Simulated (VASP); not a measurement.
## FeO (Wuestite): energy above the lowest point against volume scale, fitted and tested on a withheld row

System: FeO (Wuestite), 1 Fe and 1 O in the cell, space group Fm-3m. From the study “A VASP study of FeO (Wuestite) (r2SCAN): structure first, properties next”.

Method: r2SCAN, spin-polarised from a ferromagnetic start; plane waves and PAW (Fe, O) (VASP 6.6.1). Settings shared by all rows: PAW datasets (Fe, O), PAW release PBE 64, 11×11×11 k-mesh, ENCUT 520 eV, ISMEAR 0, SIGMA 0.05 eV, starting moments 3.678 0.285 μB. The run is spin-polarised, with a total moment of 4.00 μB a cell. A metal found without U or exact exchange in such a compound may be an artefact of the functional and of the small cell. Only a few collinear orders were tried, on the cell as listed. No search among competing phases was made, and a listed structure need not be the one stable at ambient conditions. All values are for a static lattice at zero temperature.

The table, with one value held back:

| volume scale | energy above the lowest point (meV/atom) |
| --- | --- |
| 0.94 | 26.60 |
| 0.96 | 11.55 |
| 0.98 | 2.90 |
| 1 | 0.00 |
| 1.02 | 2.24 |
| 1.04 | ? |
| 1.06 | 20.03 |

**Question.** What energy above the lowest point should the row at volume scale = 1.04 hold? Fit a suitable law to the other rows.

**Law.** Energy against volume follows the Birch–Murnaghan form, which is a polynomial in the Eulerian strain: third order, a cubic in t = (V/1)^(−2/3) − 1. In symbols, E = c0 + c1 t + c2 t² + c3 t³, with energy above the lowest point in meV/atom.

**Fit.** Least squares on 6 rows gives c0 = 0.0016653, c1 = 17.8959, c2 = 14412.4 and c3 = 3827.58.

| volume scale | t | computed | fit | computed − fit |
| --- | --- | --- | --- | --- |
| 0.94 | 0.042113 | 26.60 | 26.602 | -0.002 |
| 0.96 | 0.027588 | 11.55 | 11.545 | 0.005 |
| 0.98 | 0.01356 | 2.90 | 2.904 | -0.004 |
| 1 | 0 | 0.00 | 0.002 | -0.002 |
| 1.02 | -0.013115 | 2.24 | 2.237 | 0.003 |
| 1.06 | -0.038101 | 20.03 | 20.031 | -0.001 |

The slope vanishes at t = -6.21e-4, so the minimum lies at V = 1 × (1 + t)^(−3/2) = 1.001.

**Prediction.** At volume scale = 1.04, t = -0.025808, so the law predicts 9.074 meV/atom. The computed value is 9.06 meV/atom, 0.014 below the prediction. The row lies between fitted rows, so this is an interpolation. The miss is 4.8 times the rms residual of the fit, 0.003.

Measured cost of this study's runs, whether or not they are used above (VASP, SCF, r2SCAN, spin-polarised, FeO, 2 atoms, k-mesh 11×11×11, cutoff 520 eV): 7 runs, 16 to 27 s each, on 4 MPI ranks of Intel Xeon 6975P-C (Granite Rapids), shared host.

[Hosts, paths, dates, database ids (printed as entryN), source tags and the programs' standing remarks are cut or masked in the printed files.]

[A measured line is paired with the nearest computed mode of its activity, which favours agreement.]

[In band tables of VASP the shares of atoms and orbitals are scaled to a sum of 1 inside the atoms' spheres.]
